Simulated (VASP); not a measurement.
# CsIrO3 (Pm-3m) in VASP: a series of runs

CsIrO3 is run at these levels: r2SCAN; tasks: single point, relaxation of cell and atoms.

Program: VASP 6.6.1. These are calculated values, not measurements. Logs are shortened: lines on timing, memory, paths and dates and some standing lists are left out, and cuts for length are marked.

**1. The cell of the first run**

The structure is cubic, space group Pm-3m (No. 221). Conventional cell: a = 4.035 Å, b = 4.035 Å, c = 4.035 Å, α = 90.00°, β = 90.00°, γ = 90.00°. Cs (site symmetry m-3m) has 12 O at 2.85 Å and 8 Ir at 3.49 Å within 3.8 Å. Within 2.7 Å of Ir (site symmetry m-3m) lie 6 O at 2.02 Å. Within 2.7 Å of O (site symmetry 4/mmm) lie 2 Ir at 2.02 Å.

**2. Single point, r2SCAN**

File POSCAR:

```
CsIrO3
1.0
    4.0350263442      0.0000000000      0.0000000000
    0.0000000000      4.0350263442      0.0000000000
    0.0000000000      0.0000000000      4.0350263442
Cs Ir O
1 1 3
Direct
    0.0000000000      0.0000000000      0.0000000000
    0.5000000000      0.5000000000      0.5000000000
    0.5000000000      0.5000000000      0.0000000000
    0.5000000000      0.0000000000      0.5000000000
    0.0000000000      0.5000000000      0.5000000000
```

File INCAR.step1:

```
SYSTEM = CsIrO3
PREC = Accurate ; ENCUT = 520
ISMEAR = -1 ; SIGMA = 0.01
LREAL = .False. ; LASPH = .True.
NELM = 80 ; NBANDS = 26
GGA = PE ; ALGO = Normal
EDIFF = 1E-4 ; LWAVE = .True.
LCHARG = .False.
```

File INCAR.step2:

```
SYSTEM = CsIrO3
PREC = Accurate ; ENCUT = 520
EDIFF = 1E-6 ; ISMEAR = -1
SIGMA = 0.01 ; LREAL = .False.
LASPH = .True. ; NELM = 80
ALGO = Normal ; ISIF = 2
LWAVE = .False. ; LCHARG = .False.
METAGGA = R2SCAN ; LMIXTAU = .True.
NBANDS = 26 ; ISTART = 1
```

File KPOINTS:

```
regular mesh
0
Gamma
  7 7 7
  0 0 0
```

Potentials or basis: VASP PAW PBE potentials, release 64 (Cs_sv, Ir, O).

On the command line:

```bash
$ cat potpaw_PBE.64/Cs_sv/POTCAR potpaw_PBE.64/Ir/POTCAR potpaw_PBE.64/O/POTCAR > POTCAR
$ cp INCAR.step1 INCAR
$ mpirun -np 1 vasp_std > vasp.out
$ cp INCAR.step2 INCAR
$ mpirun -np 1 vasp_std > vasp.out
```

OUTCAR:

```text
SYSTEM = CsIrO3
   PREC = Accurate
   ENCUT = 520
   EDIFF = 1E-6
   ISMEAR = -1
   LREAL = .False.
   LASPH = .True.
   NELM = 80
   ISIF = 2
   METAGGA = R2SCAN
   ISTART = 1

 ion  position               nearest neighbor table
   1  0.000  0.000  0.000-
   2  0.500  0.500  0.500-   3 2.02   4 2.02   5 2.02   3 2.02   4 2.02   5 2.02
   3  0.500  0.500  0.000-   2 2.02   2 2.02
   4  0.500  0.000  0.500-   2 2.02   2 2.02
   5  0.000  0.500  0.500-   2 2.02   2 2.02

  LATTYP: Found a simple cubic cell.
 ALAT       =     4.0350263442

  Lattice vectors:

 A1 = (   4.0350263442,   0.0000000000,   0.0000000000)
 A2 = (   0.0000000000,   4.0350263442,   0.0000000000)
 A3 = (   0.0000000000,   0.0000000000,   4.0350263442)

Analysis of symmetry for initial positions (statically):
=====================================================================
 Subroutine PRICEL returns:
 Original cell was already a primitive cell.

 Routine SETGRP: Setting up the symmetry group for a
 simple cubic supercell.

 Subroutine GETGRP returns: Found 48 space group operations
 (whereof 48 operations were pure point group operations)
 out of a pool of 48 trial point group operations.

The static configuration has the point symmetry O_h .

Analysis of symmetry for dynamics (positions and initial velocities):
=====================================================================
 Subroutine PRICEL returns:
 Original cell was already a primitive cell.

 Routine SETGRP: Setting up the symmetry group for a
 simple cubic supercell.

 Subroutine GETGRP returns: Found 48 space group operations
 (whereof 48 operations were pure point group operations)
 out of a pool of 48 trial point group operations.

The dynamic configuration has the point symmetry O_h .

 Subroutine INISYM returns: Found 48 space group operations
 (whereof 48 operations are pure point group operations),
 and found     1 'primitive' translations

----------------------------------------------------------------------------------------

                                     Primitive cell

  volume of cell :      65.6960

  direct lattice vectors                    reciprocal lattice vectors
     4.035026344  0.000000000  0.000000000     0.247829857  0.000000000  0.000000000
     0.000000000  4.035026344  0.000000000     0.000000000  0.247829857  0.000000000
     0.000000000  0.000000000  4.035026344     0.000000000  0.000000000  0.247829857

  length of vectors
     4.035026344  4.035026344  4.035026344     0.247829857  0.247829857  0.247829857

  position of ions in fractional coordinates (direct lattice)
     0.000000000  0.000000000  0.000000000
     0.500000000  0.500000000  0.500000000
     0.500000000  0.500000000  0.000000000
     0.500000000  0.000000000  0.500000000
     0.000000000  0.500000000  0.500000000

  ion indices of the primitive-cell ions
   primitive index   ion index
                 1           1
                 2           2
                 3           3
                 4           4
                 5           5

----------------------------------------------------------------------------------------

 KPOINTS: regular mesh

Automatic generation of k-mesh.
 Grid dimensions read from file:
 generate k-points for:    7    7    7

 Generating k-lattice:

  Cartesian coordinates                     Fractional coordinates (reciprocal lattice)
     0.035404265  0.000000000  0.000000000     0.142857143  0.000000000  0.000000000
     0.000000000  0.035404265  0.000000000     0.000000000  0.142857143  0.000000000
     0.000000000  0.000000000  0.035404265     0.000000000  0.000000000  0.142857143

  Length of vectors
     0.035404265  0.035404265  0.035404265

  Shift w.r.t. Gamma in fractional coordinates (k-lattice)
     0.000000000  0.000000000  0.000000000

 Subroutine IBZKPT returns following result:
 ===========================================

 Found     20 irreducible k-points:

 Following reciprocal coordinates:
            Coordinates               Weight
  0.000000  0.000000  0.000000      1.000000
  0.142857  0.000000  0.000000      6.000000
  0.285714  0.000000  0.000000      6.000000
  0.428571  0.000000  0.000000      6.000000
  0.142857  0.142857  0.000000     12.000000
  0.285714  0.142857  0.000000     24.000000
[... 12 lines left out ...]
  0.428571  0.428571  0.285714     24.000000
  0.428571  0.428571  0.428571      8.000000
   k-points           NKPTS =     20   k-points in BZ     NKDIM =     20   number of bands    NBANDS=     26
   number of dos      NEDOS =    301   number of ions     NIONS =      5
   total plane-waves  NPLWV =  27000
   dimension x,y,z NGX =    30 NGY =   30 NGZ =   30
   dimension x,y,z NGXF=    60 NGYF=   60 NGZF=   60
   ions per type =               1   1   3
   NGX,Y,Z   is equivalent  to a cutoff of  12.36, 12.36, 12.36 a.u.
   NGXF,Y,Z  is equivalent  to a cutoff of  24.72, 24.72, 24.72 a.u.
 SYSTEM =  CsIrO3
   PREC   = accura    normal or accurate (medium, high low for compatibility)
   ISTART =      1    job   : 0-new  1-cont  2-samecut
   ICHARG =      0    charge: 1-file 2-atom 10-const
   ISPIN  =      1    spin polarized calculation?
   LNONCOLLINEAR =      F non collinear calculations
   LSORBIT =      F    spin-orbit coupling
   LASPH  =      T    aspherical Exc in radial PAW
   ENCUT  =  520.0 eV  38.22 Ry    6.18 a.u.   7.50  7.50  7.50*2*pi/ulx,y,z
   NELM   =     80;   NELMIN=  2; NELMDL=  0     # of ELM steps
   EDIFF  = 0.1E-05   stopping-criterion for ELM
   LREAL  =      F    real-space projection
   EDIFFG = 0.1E-04   stopping-criterion for IOM
   NSW    =      0    number of steps for IOM
   IBRION =     -1    ionic relax: 0-MD 1-quasi-New 2-CG
   NFREE  =      0    steps in history (QN), initial steepest desc. (CG)
   ISIF   =      2    stress and relaxation
   ISYM   =      2    0-nonsym 1-usesym 2-fastsym
   POTIM  = 0.5000    time-step for ionic-motion
   TEBEG  =    0.0;   TEEND  =   0.0 temperature during run
   PSTRESS=    0.0 pullay stress
   NELECT =      36.0000    total number of electrons
   NUPDOWN=      -1.0000    fix difference up-down
   EMIN   =  10.00;   EMAX   =-10.00  energy-range for DOS
   EFERMI =   0.00;   METHOD = LEGACY
   ISMEAR =    -1;   SIGMA  =   0.01  broadening in eV -4-tet -1-fermi 0-gaus
   EFERMI_NEDOS =   21; number of points for ismear=-14 and -15
   IALGO  =     38    algorithm
   IMIX   =      4    mixing-type and parameters
     AMIX     =   0.40;   BMIX     =  1.00
     AMIX_MAG =   1.60;   BMIX_MAG =  1.00
  volume/ion in A,a.u.               =      13.14        88.67
  Fermi-wavevector in a.u.,A,eV,Ry     =   1.339664  2.531598 24.418379  1.794700
  Thomas-Fermi vector in A             =   2.468038
   LORBIT       =      0    0 simple, 1 ext, 2 COOP (PROOUT), +10 PAW based schemes
   METAGGA = R2SCAN    functional components
   LHFCALC =     F    Hartree Fock is set to
   AEXX    =    0.0000 exact exchange contribution
   IVDW    =     0    specifies the selected vdW correction
   LEPSILON=     F    determine dielectric tensor
   LRPA    =     F    only Hartree local field effects (RPA)
 non-spin polarized calculation
  energy-cutoff  :      520.00
  volume of cell :       65.70
 maximum number of plane-waves:      1791
 NGX is ok and might be reduce to    30
   NGX = 15   NGY = 15   NGZ = 15

 number of electron      35.9999983 magnetization

 Free energy of the ion-electron system (eV)
  ---------------------------------------------------
  ext. energy  EPLUGINS =         0.00000000
  ---------------------------------------------------
  free energy    TOTEN  =       -99.03355782 eV

  energy without entropy =      -99.03244745  energy(sigma->0) =      -99.03300264

 E-fermi :   4.1738     XC(G=0): -12.2955

 val. band max:        4.1399081865   @ k =   0.4286   0.2857   0.1429
 cond. band min:       4.2031960140   @ k =   0.4286   0.2857   0.0000
 fundamental gap:      0.0632878274
 Fermi energy:         4.1738172305

 k-point     1 :       0.0000    0.0000    0.0000
  band No.  band energies     occupation
      1     -17.1317      2.00000
      2     -15.1062      2.00000
      3     -15.1062      2.00000
      4     -14.3049      2.00000
      5      -3.0687      2.00000
      6      -3.0687      2.00000
[... 18 lines left out ...]
     25      14.7876      0.00000
     26      14.7876      0.00000

 k-point     2 :       0.1429    0.0000    0.0000
  band No.  band energies     occupation
      1     -17.0190      2.00000
      2     -15.1022      2.00000
      3     -15.0857      2.00000
      4     -14.3615      2.00000
      5      -3.0480      2.00000
      6      -3.0265      2.00000
[... 18 lines left out ...]
     25      14.7148      0.00000
     26      14.9038      0.00000

 k-point     3 :       0.2857    0.0000    0.0000
  band No.  band energies     occupation
      1     -16.7034      2.00000
      2     -15.2322      2.00000
      3     -15.0927      2.00000
      4     -14.3382      2.00000
      5      -3.3261      2.00000
      6      -2.9342      2.00000
[... 18 lines left out ...]
     25      14.5540      0.00000
     26      15.0919      0.00000

 k-point     4 :       0.4286    0.0000    0.0000
  band No.  band energies     occupation
      1     -16.2579      2.00000
      2     -15.6517      2.00000
      3     -15.0854      2.00000
      4     -14.1844      2.00000
      5      -4.0165      2.00000
      6      -2.8658      2.00000
[... 18 lines left out ...]
     25      14.4277      0.00000
     26      15.1615      0.00000

 k-point     5 :       0.1429    0.1429    0.0000
  band No.  band energies     occupation
      1     -16.9090      2.00000
      2     -15.0969      2.00000
      3     -15.0461      2.00000
      4     -14.4290      2.00000
      5      -3.1456      2.00000
      6      -2.9718      2.00000
[... 18 lines left out ...]
     25      14.7349      0.00000
     26      14.9787      0.00000

 k-point     6 :       0.2857    0.1429    0.0000
  band No.  band energies     occupation
      1     -16.6017      2.00000
      2     -15.1925      2.00000
      3     -15.0448      2.00000
      4     -14.4253      2.00000
      5      -3.3533      2.00000
      6      -2.9377      2.00000
[... 311 lines left out ...]
 k-point    17 :       0.2857    0.2857    0.2857
  band No.  band energies     occupation
      1     -15.9936      2.00000
      2     -14.8726      2.00000
      3     -14.8726      2.00000
      4     -14.8311      2.00000
      5      -3.8080      2.00000
      6      -3.8080      2.00000
[... 18 lines left out ...]
     25      14.7157      0.00000
     26      14.7157      0.00000

 k-point    18 :       0.4286    0.2857    0.2857
  band No.  band energies     occupation
      1     -15.7054      2.00000
      2     -15.1063      2.00000
      3     -14.8562      2.00000
      4     -14.6272      2.00000
      5      -4.0463      2.00000
      6      -3.9937      2.00000
[... 18 lines left out ...]
     25      14.5597      0.00000
     26      15.8430      0.00000

 k-point    19 :       0.4286    0.4286    0.2857
  band No.  band energies     occupation
      1     -15.5292      2.00000
      2     -15.0070      2.00000
      3     -14.7369      2.00000
      4     -14.7170      2.00000
      5      -4.2013      2.00000
      6      -4.1531      2.00000
[... 18 lines left out ...]
     25      15.1781      0.00000
     26      16.7652      0.00000

 k-point    20 :       0.4286    0.4286    0.4286
  band No.  band energies     occupation
      1     -15.4449      2.00000
      2     -14.7701      2.00000
      3     -14.7149      2.00000
      4     -14.7149      2.00000
      5      -4.5039      2.00000
      6      -4.5039      2.00000
[... 18 lines left out ...]
     25      16.6078      0.00000
     26      16.6150      0.00000

------------------------ aborting loop because EDIFF is reached ----------------------------------------

  FORCE on cell =-STRESS in cart. coord.  units (eV):
  Direction    XX          YY          ZZ          XY          YZ          ZX
  --------------------------------------------------------------------------------------
  -------------------------------------------------------------------------------------
  Total        0.9633313      0.9633313      0.9633313     -0.0000000     -0.0000000      0.0000000
  in kB       23.4934690     23.4934690     23.4934690     -0.0000000     -0.0000000      0.0000000
  external PRESSURE =      23.4934690 kB  Pullay stress =       0.0000000 kB

 VOLUME and BASIS-vectors are now :
 -----------------------------------------------------------------------------
  energy-cutoff  :      520.00
  volume of cell :       65.70
      direct lattice vectors                 reciprocal lattice vectors
     4.035026344  0.000000000  0.000000000     0.247829857  0.000000000  0.000000000
     0.000000000  4.035026344  0.000000000     0.000000000  0.247829857  0.000000000
     0.000000000  0.000000000  4.035026344     0.000000000  0.000000000  0.247829857

 POSITION                                       TOTAL-FORCE (eV/Angst)
 -----------------------------------------------------------------------------------
      0.00000      0.00000      0.00000         0.000000      0.000000      0.000000
      2.01751      2.01751      2.01751         0.000000      0.000000      0.000000
      2.01751      2.01751      0.00000         0.000000      0.000000      0.000000
      2.01751      0.00000      2.01751         0.000000      0.000000      0.000000
      0.00000      2.01751      2.01751         0.000000      0.000000      0.000000
 -----------------------------------------------------------------------------------
    total drift:                                0.000000      0.000000     -0.000000

  FREE ENERGIE OF THE ION-ELECTRON SYSTEM (eV)
  ---------------------------------------------------
  free  energy   TOTEN  =       -99.0335578238 eV

  energy  without entropy=      -99.0324474537  energy(sigma->0) =      -99.03300264
```

Run time: 73 s. Hardware: 1 thread of Intel Xeon 6975P-C (Granite Rapids), shared host; peak memory 0.19 GiB.

Results:

| Quantity | Value |
| --- | --- |
| Free energy | -99.0336 eV |
| Pressure | 2.3 GPa |
| Band gap on the k mesh | zero (band 18 reaches 5.08 eV, above the bottom of band 19 at 2.85 eV) |

Caveat: the PAW data sets were made with another functional, which shifts forces and pressure a little; spin-orbit coupling is left out, which moves the levels of the heavy elements.

(Part 1 of 2 ends here.)
